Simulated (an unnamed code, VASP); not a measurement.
**Cross-check of Si54C53 (V_C2) between VASP and the unnamed code**

Aim: how closely do two programs agree when they are given the same cell, functional and k mesh? Of the first pair: The structure shown is the start of the unnamed-code relaxation below; VASP solves that cell, so the two are compared at the walk's first step.

Main program and level: unnamed code; plane waves, with VASP 6.6.1 beside it; r2SCAN.

## 1. The structure

The cell holds 107 atoms: 54 Si and 53 C. Its edges and angles: a = 9.236 Å, b = 9.236 Å, c = 15.108 Å, α = 90.0°, β = 90.0°, γ = 120.0°. It derives from SiC (SiC (P6_3mc)). Nearest the centre at fractional (0.667, 0.667, 0.374): Si26 at 1.90 Å, Si50 at 1.92 Å, Si32 at 1.92 Å, Si53 at 1.93 Å, C105 at 3.04 Å, C80 at 3.04 Å, C89 at 3.04 Å, C82 at 3.05 Å. The cell carries charge −2.

## 2. The unnamed code: relaxation, r2SCAN

The unnamed code runs on its PAW soft_1 files.

The two programs are compared at the cell with which this relaxation starts, whose forces are those of its first step.

Input file input.yaml:

```yaml
crystal:
  lattice:
    - [3.07866498, 0.0, 0.0]
    - [-1.53933249, 2.66620208, 0.0]
    - [0.0, 0.0, 15.1078644]
  atoms:
    - { symbol: Si, position: [0.33333333, 0.66666667, 0.8329854] }
    - { symbol: Si, position: [0.66666667, 0.33333333, 0.3329854] }
    - { symbol: Si, position: [0.66666667, 0.33333333, 0.66650102] }
    - { symbol: Si, position: [0.33333333, 0.66666667, 0.16650102] }
    - { symbol: Si, position: [0.0, 0.0, 0.49972248] }
    - { symbol: Si, position: [0.0, 0.0, 0.99972248] }
    - { symbol: C, position: [0.0, 0.0, 0.87436694] }
    - { symbol: C, position: [0.0, 0.0, 0.37436694] }
    - { symbol: C, position: [0.33333333, 0.66666667, 0.70799668] }
    - { symbol: C, position: [0.66666667, 0.33333333, 0.20799668] }
    - { symbol: C, position: [0.66666667, 0.33333333, 0.54152848] }
    - { symbol: C, position: [0.33333333, 0.66666667, 0.04152848] }
  supercell: [3, 3, 1]
  defects: [{ vacancy: 103 }]
total_charge: -2
basis:
  ecutwfc: 500
  xc_grid: 2
hamiltonian:
  xc: r2scan
  pseudopotentials: { kind: paw, paw: { folder: soft_1 } }
kpoints:
  mp_grid: { grid: [1, 1, 1], shift: [0.25, 0.25, 0.25] }
magnetization:
  spin_polarized: true
  initial_magnetization: 2
  spin_locking: { lock_magnetization: hard }
scf:
  occupations: { method: fixed }
  max_iter: 80
output:
  forces: true
  charged_corrections:
    epsilon: [7.09, 7.09, 7.35]
    static_epsilon: [10.43, 10.43, 10.95]
relax:
  f_tol: 0.02
  max_steps: 80
  random_displacement: { amplitude: 0.05, seed: 7412 }
checkpoint:
  write: "../qm2_M2.relax.run"
  compress: false
  write_wavefunctions: true
  write_every: 100000
```

Run with:

```console
$ dft run input.yaml --threads 8 --pin off --max-ram 15073MiB --backend cpu --events-out ev --progress --plain --runs-dir out
```

Numbers of over 12 decimals in the logs are rounded to 6 here.

Log:

```text
Warning: This run holds its total moment fixed (magnetization.spin_locking.lock_magnetization: hard) and mixes its density by anderson or broyden (scf.mixing.algorithm, typed or taken by auto). Slabs with a fixed moment have converged under broyden above another state at the same moment, at the default mixing steps and at smaller ones, and under scf.lower_state_search: standard, light or off a state that such a mixer [...]
Engine: dft, aarch64-unknown-linux-gnu
Pseudopotentials: kind: paw
Pseudopotential: Si, paw, valence charge 4, recommended cutoff 500 eV (meta_gga), soft_1/Si.paw
Pseudopotential: C, paw, valence charge 4, recommended cutoff 500 eV (meta_gga), soft_1/C.paw
Functional definition: r2SCAN
  parameter k0 = 0.174
  parameter k1 = 0.065
  parameter a1 = 4.9479
  exchange = r2scan_x(k0 = k0, k1 = k1, a1 = a1)
  correlation = r2scan_c
Crystal: 107 atoms, lattice volume = 1116.095 Å³
Basis set: ecut = 500 eV, 28399 PW (Γ), exchange–correlation on 144×144×240 points (8 copies of the dense FFT grid, shifted against one another)
Bands: 323, of which v1, the nominal top of the filled ones, is band 215 counted from 1 (214 counted from 0)
Symmetry: 1 space group operations
k-points: 1
Non-local potential: Si, projectors of the file, l = 0: 2, l = 1: 2, l = 2: 1
Non-local potential: C, projectors of the file, l = 0: 2, l = 1: 2, l = 2: 1
PAW form: soft (Blöchl's): semilocal exchange-correlation on the pseudo side does not see the compensation charge
PAW frozen core: Si, regenerated for the run's functional (the file was generated under x = pbe(κ = 0.804, μ = 0.219515), c = pbe(β = 0.066725))
PAW frozen core: C, regenerated for the run's functional (the file was generated under x = pbe(κ = 0.804, μ = 0.219515), c = pbe(β = 0.066725))
PAW one-centre angular grid: Si, 302 points (default); XC on 160 Gauss nodes
PAW one-centre angular grid: C, 302 points (default); XC on 219 of its mesh's 2255 points in the sphere
Initial density: superposition of atomic densities (chi_scale 0.1, normalization cell)
Starting moments: Σ|m| = 2 μB on 107 of 107 sites
Initial wavefunctions: pseudopotential atomic-orbital guess
Functional: x = r2scan, c = r2scan; τ floored in thin density (d = 2e-4 eV/Å³)
SCF iter   1: F=—  HF=-47920.126329 eV  |F-HF|=—  |Δ(HF+E_count)|=         —  Δρ=7.06e-2 (↑6.97e-2 ↓7.06e-2)  dr2=2.72e2  dr2_τ=7.30e0  dr2_m=6.34e-2  M=2.000 μB ∫|m|=2.001 μB  β_m=1.20  ethr=3.10e-3  ⟨swp⟩=5.0  Hψ=2217  notcnv=0  defer=206
preconditioner: auto → Resta (q_TF=auto, 2.327 Å⁻¹)  ε∞=3.8  [insulator: Δε(μ)=0.176 eV  Ē_g=13.679 eV  n_scr=244 (ndim 8)  ℏωp=23.0 eV  f_vac=0.000  ε∞_Penn≈3.8]
spin=Collinear: Resta preconditioning applied to the charge; magnetization (m = ρ↑ − ρ↓) channel mixes plain (no charge-response kernel on spin).
SCF iter   2: F=—  HF=-47867.314951 eV  |F-HF|=—  |Δ(HF+E_count)|=    5.28e1  Δρ=4.08e-2 (↑4.08e-2 ↓4.07e-2)  dr2=8.85e1  dr2_τ=3.67e-1  dr2_m=1.05e-2  M=2.000 μB ∫|m|=2.191 μB  β_m=1.20  ethr=3.10e-3  ⟨swp⟩=3.0  Hψ=1110  notcnv=0  defer=209  κ⁻¹=1.0e0(r=1)
SCF iter   3: F=—  HF=-47850.902938 eV  |F-HF|=—  |Δ(HF+E_count)|=    1.64e1  Δρ=1.56e-2 (↑1.55e-2 ↓1.56e-2)  dr2=7.55e0  dr2_τ=3.34e-2  dr2_m=2.32e-3  M=2.000 μB ∫|m|=2.540 μB  β_m=1.20  ethr=3.10e-3  ⟨swp⟩=3.0  Hψ=1107  notcnv=0  defer=208  κ⁻¹=6.3e-2(r=2)
SCF iter   4: F=—  HF=-47851.647988 eV  |F-HF|=—  |Δ(HF+E_count)|=   7.45e-1  Δρ=1.02e-2 (↑1.02e-2 ↓1.02e-2)  dr2=2.62e0  dr2_τ=1.41e-2  dr2_m=2.43e-4  M=2.000 μB ∫|m|=2.524 μB  β_m=1.20  ethr=1.75e-3  ⟨swp⟩=3.0  Hψ=927  notcnv=0  defer=210  κ⁻¹=3.7e-3(r=3)
SCF iter   5: F=—  HF=-47852.099241 eV  |F-HF|=—  |Δ(HF+E_count)|=   4.51e-1  Δρ=1.22e-3 (↑1.21e-3 ↓1.22e-3)  dr2=6.49e-2  dr2_τ=7.07e-4  dr2_m=3.90e-4  M=2.000 μB ∫|m|=2.471 μB  β_m=1.20  ethr=6.10e-4  ⟨swp⟩=3.0  Hψ=879  notcnv=0  defer=210  κ⁻¹=1.4e-4(r=4)
SCF iter   6: F=—  HF=-47852.108901 eV  |F-HF|=—  |Δ(HF+E_count)|=   9.66e-3  Δρ=6.41e-4 (↑6.41e-4 ↓6.32e-4)  dr2=1.42e-2  dr2_τ=9.74e-5  dr2_m=8.22e-5  M=2.000 μB ∫|m|=2.501 μB  β_m=1.20  ethr=1.51e-5  ⟨swp⟩=3.0  Hψ=767  notcnv=0  defer=212  κ⁻¹=4.4e-5(r=5)
SCF iter   7: F=—  HF=-47852.110584 eV  |F-HF|=—  |Δ(HF+E_count)|=   1.68e-3  Δρ=5.02e-4 (↑5.01e-4 ↓5.02e-4)  dr2=6.34e-3  dr2_τ=4.21e-5  dr2_m=3.12e-6  M=2.000 μB ∫|m|=2.500 μB  β_m=1.20  ethr=3.31e-6  ⟨swp⟩=2.5  Hψ=774  notcnv=0  defer=212  κ⁻¹=9.9e-6(r=6)
[...]
- { symbol: Si, position: [0.222856, 0.113262, 0.334361] }
    - { symbol: Si, position: [0.221246, 0.108450, 0.666319] }
    - { symbol: Si, position: [0.112708, 0.223802, 0.167791] }
    - { symbol: Si, position: [-0.002842, -0.00352904, 0.498454] }
    - { symbol: Si, position: [0.00162722, 5.8745952105783226e-5, 0.999981] }
    - { symbol: C, position: [0.000984698, -0.0012678, 0.874466] }
    - { symbol: C, position: [0.00165035, 0.00363756, 0.374300] }
    - { symbol: C, position: [0.110955, 0.220409, 0.708440] }
    - { symbol: C, position: [0.223842, 0.113355, 0.208796] }
    - { symbol: C, position: [0.219619, 0.107629, 0.542229] }
    - { symbol: C, position: [0.112305, 0.222609, 0.042050] }
    - { symbol: Si, position: [0.111699, 0.554467, 0.833159] }
    - { symbol: Si, position: [0.226111, 0.447482, 0.334569] }
    - { symbol: Si, position: [0.222071, 0.442962, 0.666195] }
    - { symbol: Si, position: [0.112268, 0.556939, 0.167979] }
    - { symbol: Si, position: [-0.000602129, 0.332741, 0.499393] }
    - { symbol: Si, position: [0.00118648, 0.333385, 1.000490] }
    - { symbol: C, position: [0.000875019, 0.332003, 0.874937] }
    - { symbol: C, position: [0.00107728, 0.336911, 0.374420] }
    - { symbol: C, position: [0.110865, 0.553641, 0.708602] }
    - { symbol: C, position: [0.223840, 0.446365, 0.208703] }
    - { symbol: C, position: [0.221691, 0.443189, 0.542160] }
    - { symbol: C, position: [0.112185, 0.555918, 0.042257] }
    - { symbol: Si, position: [0.111544, 0.887275, 0.832823] }
    - { symbol: Si, position: [0.222366, 0.778674, 0.333836] }
    - { symbol: Si, position: [0.221493, 0.775739, 0.665852] }
    - { symbol: Si, position: [0.112624, 0.890882, 0.167473] }
    - { symbol: Si, position: [-0.00223732, 0.666292, 0.498202] }
    - { symbol: Si, position: [0.0013245, 0.667079, 1.000540] }
    - { symbol: C, position: [0.000781281, 0.665219, 0.874979] }
    - { symbol: C, position: [-0.00234099, 0.670218, 0.374018] }
    - { symbol: C, position: [0.109703, 0.885864, 0.708225] }
    - { symbol: C, position: [0.223488, 0.779720, 0.208359] }
    - { symbol: C, position: [0.220880, 0.775535, 0.541493] }
    - { symbol: C, position: [0.113432, 0.889981, 0.041488] }
    - { symbol: Si, position: [0.444667, 0.220027, 0.833632] }
    - { symbol: Si, position: [0.556190, 0.113345, 0.334299] }
    - { symbol: Si, position: [0.554643, 0.108342, 0.666598] }
    - { symbol: Si, position: [0.447174, 0.227067, 0.169413] }
    - { symbol: Si, position: [0.332172, -0.00161341, 0.499694] }
    - { symbol: Si, position: [0.335020, 0.000651738, 1.000272] }
    - { symbol: C, position: [0.333916, -0.00174814, 0.874983] }
    - { symbol: C, position: [0.333327, 0.00116626, 0.374929] }
    - { symbol: C, position: [0.443445, 0.218392, 0.709775] }
    - { symbol: C, position: [0.556476, 0.113307, 0.208830] }
    - { symbol: C, position: [0.554476, 0.107575, 0.542437] }
    - { symbol: C, position: [0.445866, 0.223158, 0.042660] }
    - { symbol: Si, position: [0.444885, 0.554288, 0.833183] }
[...]
- { symbol: Si, position: [0.664490, 0.330564, 0.500372] }
    - { symbol: Si, position: [0.667743, 0.333716, 1.000578] }
[...]
- { symbol: C, position: [0.889333, 0.446438, 0.208727] }
    - { symbol: C, position: [0.888129, 0.443288, 0.542135] }
    - { symbol: C, position: [0.778853, 0.556014, 0.041897] }
    - { symbol: Si, position: [0.778253, 0.887581, 0.832658] }
    - { symbol: Si, position: [0.867632, 0.777014, 0.331901] }
    - { symbol: Si, position: [0.886475, 0.774891, 0.664559] }
    - { symbol: Si, position: [0.779048, 0.890049, 0.166315] }
    - { symbol: Si, position: [0.658109, 0.652614, 0.491424] }
    - { symbol: Si, position: [0.667928, 0.666875, 1.000225] }
    - { symbol: C, position: [0.667556, 0.665431, 0.874687] }
    - { symbol: C, position: [0.777332, 0.886842, 0.708052] }
    - { symbol: C, position: [0.892257, 0.781791, 0.205257] }
    - { symbol: C, position: [0.885240, 0.774226, 0.540455] }
    - { symbol: C, position: [0.779331, 0.890123, 0.040770] }
```

It took 9.5 min on 8 threads of Arm Neoverse N1, shared host; peak memory 5.3 GiB.

## 3. VASP: single point, r2SCAN, start cell, pair 1

The same cell, functional and mesh now go to VASP, with its own data sets.

Lines of VASP's logs that name or quote its potential files are left out.

Input file INCAR:

```
SYSTEM = Si54C53
PREC = Accurate
ENCUT = 580
EDIFF = 1E-06
NELM = 200
ISMEAR = 0
SIGMA = 0.01
LREAL = Auto
ALGO = Normal
METAGGA = R2SCAN
LASPH = .TRUE.
NELECT = 430
NBANDS = 289
ISPIN = 2
MAGMOM = 0 0.01 0 0 0 0 0 0 0 0 -0 0 0 0.01 0 0 0 0 0 0.01 0 0.01 0 0 0 0.1 0 0 0 0 0 0.08 0 0 0 0 0 0 0 0 0 0 0 0 0 0 0 0 0 0.06 0.01 0 0.05 0 -0 0.01 0 -0 0 -0 0 0 -0 -0 0 -0 0 0.05 0.01 0 0 0 0 -0 0 0 0 0.01 -0 0.02 0 0.04 0 0 0 0.05 0 0.02 0.02 0 0 0.03 0 0 -0 -0 -0 0.03 0 -0 -0 0 0 0 0.01 0.03 0
LORBIT = 11
LWAVE = .FALSE.
LCHARG = .FALSE.
ISIF = 2
ISYM = 0
NUPDOWN = 2
GGA_COMPAT = .FALSE.
LMIXTAU = .TRUE.
```

Input file POSCAR:

```
Si54C53
1.0
    9.2359949282      0.0000000000      0.0000000000
   -4.6179974641      7.9986062370      0.0000000000
    0.0000000000      0.0000000000     15.1078644027
Si C
54 53
Direct
    0.1109550419      0.2260828882      0.8352543856
    0.2244501405      0.1114845479      0.3360443187
[... 2 atom lines left out ...]
    0.9943958720      0.9994242747      0.4991773026
[... 2 atom lines left out ...]
    0.2241968409      0.4456641438      0.3298485390
[... 5 atom lines left out ...]
    0.2179775144      0.7753969649      0.3354098147
[... 1 atom line left out ...]
    0.1143263917      0.8951358259      0.1666075981
    0.0043936979      0.6683375630      0.5020545458
[... 2 atom lines left out ...]
    0.5576554642      0.1089593579      0.3305593608
[... 1 atom line left out ...]
    0.4468756552      0.2284250463      0.1664721719
[... 3 atom lines left out ...]
    0.5518302186      0.4409093154      0.3354384753
    0.5590970338      0.4420007555      0.6673951216
    0.4432236406      0.5563082952      0.1696380065
    0.3383323555      0.3389321739      0.4991240191
[... 2 atom lines left out ...]
    0.5557402344      0.7831071832      0.3338179286
    0.5606829263      0.7833054678      0.6670492752
    0.4389890334      0.8860893748      0.1681162163
    0.3374473909      0.6657453614      0.5014236161
[... 2 atom lines left out ...]
    0.8857208115      0.1048731460      0.3331974570
[... 2 atom lines left out ...]
    0.6624816986      0.0009659183      0.5013187700
[... 2 atom lines left out ...]
    0.8849543430      0.4386896787      0.3341046005
[... 1 atom line left out ...]
    0.7833121300      0.5578463132      0.1680118998
    0.6634232766      0.3337043881      0.5022759536
[... 2 atom lines left out ...]
    0.8923567447      0.7757560275      0.3314653128
    0.8945015135      0.7784117402      0.6671005068
    0.7800204065      0.8865153240      0.1687322531
    0.6652852288      0.6629743786      0.5023778873
[... 2 atom lines left out ...]
    0.0057043172      0.0006433621      0.3744615287
[... 5 atom lines left out ...]
    0.9981426856      0.3362675847      0.3764667757
[... 1 atom line left out ...]
    0.2174988838      0.4387781941      0.2087829170
    0.2243056646      0.4497891124      0.5432066890
[... 2 atom lines left out ...]
    0.0047874546      0.6696107848      0.3764682319
[... 1 atom line left out ...]
    0.2257059124      0.7750655322      0.2076267642
[... 9 atom lines left out ...]
    0.3372893676      0.3373360208      0.3766106081
[... 1 atom line left out ...]
    0.5599420830      0.4504611045      0.2083071383
    0.5584746152      0.4416853256      0.5401452371
[... 2 atom lines left out ...]
    0.3289814681      0.6609421496      0.3733983738
[... 1 atom line left out ...]
    0.5527552180      0.7762239840      0.2050393039
    0.5597092449      0.7772177822      0.5396527122
[... 2 atom lines left out ...]
    0.6607498365      0.9953129334      0.3745191146
[... 1 atom line left out ...]
    0.8898761334      0.1158236788      0.2059898022
    0.8932771764      0.1170213875      0.5421564413
[... 2 atom lines left out ...]
    0.6634114567      0.3274304200      0.3732937263
[... 1 atom line left out ...]
    0.8899774672      0.4408879367      0.2059143448
    0.8897184378      0.4418417278      0.5442409186
[... 3 atom lines left out ...]
    0.8835909070      0.7769937431      0.2093328955
    0.8910266029      0.7820286203      0.5391019394
    0.7745010245      0.8917877426      0.0410289624
```

Input file KPOINTS:

```
Points of the shifted mesh
1
Reciprocal
 0.2500000000  0.2500000000  0.2500000000 1
```

PAW data sets: Si and C (PBE family, release 64).

Run with:

```console
$ export OMP_NUM_THREADS=3
$ mpirun -np 1 vasp_std
```

Log:

```text
[banner, memory and clock lines left out]
running    1 mpi-ranks, on    1 nodes
[...]
Offloading initialized ...    1 GPUs detected
[...]
|                                                                             |
|               ----> ADVICE to this user running VASP <----                  |
|                                                                             |
|     You enforced a specific xc type in the INCAR file but a different       |
|     [... a line on the potential file left out ...]
|     I HOPE YOU KNOW WHAT YOU ARE DOING!                                     |
|                                                                             |

 LDA part: xc-table for (None), standard interpolation
 POSCAR, INCAR and KPOINTS ok, starting setup
[...]
entering main loop
       N       E                     dE             d eps       ncg     rms          rms(c)
DAV:   1     0.125025021370E+04    0.12503E+04   -0.21685E+05  1156   0.152E+03
DAV:   2    -0.100090017473E+04   -0.22512E+04   -0.21335E+04  1406   0.257E+02
DAV:   3    -0.116505878641E+04   -0.16416E+03   -0.16209E+03  1416   0.644E+01
DAV:   4    -0.116898091584E+04   -0.39221E+01   -0.39001E+01  1400   0.108E+01
DAV:   5    -0.116909609529E+04   -0.11518E+00   -0.11496E+00  1408   0.171E+00BRMIX: very serious problems
 the old and the new charge density differ
 old charge density:   428.00000 new  430.00000
    0.671E+01
DAV:   6    -0.100598043980E+04    0.16312E+03   -0.24874E+02  1336   0.219E+01    0.376E+01
DAV:   7    -0.100782262045E+04   -0.18422E+01   -0.34824E+01  1416   0.862E+00    0.166E+01
DAV:   8    -0.100839396189E+04   -0.57134E+00   -0.19237E+00  1336   0.253E+00    0.381E+00
DAV:   9    -0.100843499701E+04   -0.41035E-01   -0.17393E-01  1360   0.825E-01    0.120E+00
[...]
DAV:  17    -0.100844578581E+04   -0.79747E-05   -0.63837E-06  1392   0.489E-03    0.487E-03
DAV:  18    -0.100844578703E+04   -0.12213E-05   -0.16373E-06   776   0.252E-03    0.222E-03
DAV:  19    -0.100844578731E+04   -0.28150E-06   -0.45479E-07   728   0.125E-03
   1 F= -.10084458E+04 E0= -.10084458E+04  d E =-.235330E-32  mag=     2.0003
```

OUTCAR, selected parts (step 3):

```text
  FREE ENERGIE OF THE ION-ELECTRON SYSTEM (eV)
  ---------------------------------------------------
  free  energy   TOTEN  =     -1008.4457873084 eV

  energy  without entropy=    -1008.4457873084  energy(sigma->0) =    -1008.44578731

 magnetization (x)
# of ion       s       p       d       tot
------------------------------------------
    1       -0.000  -0.000   0.000  -0.001
    2        0.014   0.019   0.000   0.032
    3       -0.000  -0.001   0.000  -0.001
    4        0.000   0.000   0.000   0.000
    5        0.002   0.001   0.000   0.003
    6        0.000   0.000   0.000   0.000
    7       -0.000  -0.000   0.000  -0.000
    8        0.001   0.001   0.000   0.002
    9       -0.000  -0.001   0.000  -0.001
   10       -0.000  -0.000   0.000  -0.000
   11       -0.000  -0.001   0.000  -0.001
   12       -0.000  -0.000   0.000  -0.000
   13        0.001   0.001   0.000   0.002
[...]
--------------------------------------------------
tot          0.287   0.631   0.000   0.917
```

The run ends at a pressure of 3.82 GPa, with forces up to 2.5 eV/Å.

## 4. Differences

Known differences besides the potentials themselves: VASP starts from the moments at which the unnamed code ended; VASP keeps PBE cores, the unnamed code makes them for the functional; fixed occupations in the unnamed code, narrow Gaussian smearing in VASP; the cutoff is 500 eV in the unnamed code and 580 eV in VASP (PREC = Accurate, projectors in real space). Total energies have different zeros and are not compared.

Forces on 7 of the 107 atoms, those with the largest forces and the largest differences (eV/Å; atoms numbered as in POSCAR):

| atom | unnamed code x, y, z | VASP x, y, z |
| --- | --- | --- |
| Si13 | 2.051, -0.917, 0.843 | 2.041, -0.907, 0.834 |
| Si18 | 0.095, -1.846, -1.177 | 0.095, -1.832, -1.167 |
| Si32 | 0.856, -2.193, -0.911 | 0.857, -2.181, -0.907 |
| Si47 | 1.596, -0.464, -1.439 | 1.582, -0.461, -1.428 |
| C71 | 1.913, 1.229, 0.897 | 1.907, 1.225, 0.897 |
| C94 | 1.400, -1.297, 1.101 | 1.391, -1.294, 1.093 |
| C105 | 2.217, 0.449, -0.936 | 2.212, 0.450, -0.942 |

The forces differ by 4.7 meV/Å r.m.s., which is 0.5 % of the r.m.s. force of 0.891 eV/Å (both taken over all components). Moments aren't recorded for both runs of this pair, so they may hold unlike magnetic states. The cell carries a charge of -2 e against a uniform background, so its pressure also hangs on how the neutralising background is counted, and in a defect's cell a gap may be the spacing between its levels.

## 5. The unnamed code: relaxation, r2SCAN

This run makes the geometry at which the two programs are then compared.

The structure compared here is the end of the unnamed-code relaxation.

This is the run of step 2 again, met here at its other cell.

(Continued in part 2 of 2.)

[Lines on the potential files, build, host, timing and source positions are cut from VASP's logs without a mark.]

[Logs are printed without paths, hosts, clocks, repeated set-up lines and the standing remarks that a program may print on its own settings, such as how far it seeks lower states.]

[Hosts, paths, dates, database ids (printed as entryN), source tags and the programs' standing remarks are cut or masked in the printed files.]

[VASP runs that did not converge can be left out without a line of their own.]
